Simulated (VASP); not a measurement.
Sc8Cl7 (a cell with a defect), 15 atoms in the cell. The cell holds a defect, 15 atoms: a = 7.040 Å, b = 7.040 Å, c = 9.250 Å, α = 79.03°, β = 100.97°, γ = 120.00°. 

| Quantity | Value |
| --- | --- |
| Program | VASP 6.6.1 |
| Task | single point |
| Functional | PBE |
| Potentials or basis | VASP PAW PBE potentials, release 64 (Cl, Sc_sv) |
| Cutoff | 520 eV |
| k mesh | 2 × 2 × 2 |
| Occupations | methfessel-paxton, width 0.15 eV |
| Spin | no spin polarisation |
| Dipole correction | no |
| Further INCAR settings | LREAL = Auto; ALGO = Fast; EDIFF = 1e-07; NBANDS = 82 |

Potentials or basis: VASP PAW PBE potentials, release 64 (Cl, Sc_sv).

Command:

```sh
$ cat potpaw_PBE.64/Cl/POTCAR potpaw_PBE.64/Sc_sv/POTCAR > POTCAR
$ mpirun -np 1 vasp_std > vasp.out
```

Hardware: 1 thread of Intel(R) Xeon(R) Platinum 8488C (Sapphire Rapids), on a shared host.

Task: Estimate the wall time of this run.

Result: Run time: 20 min on 1 thread of Intel(R) Xeon(R) Platinum 8488C (Sapphire Rapids) (shared host), peak memory 0.55 GiB. Counts: scf iterations 27, k points 8.
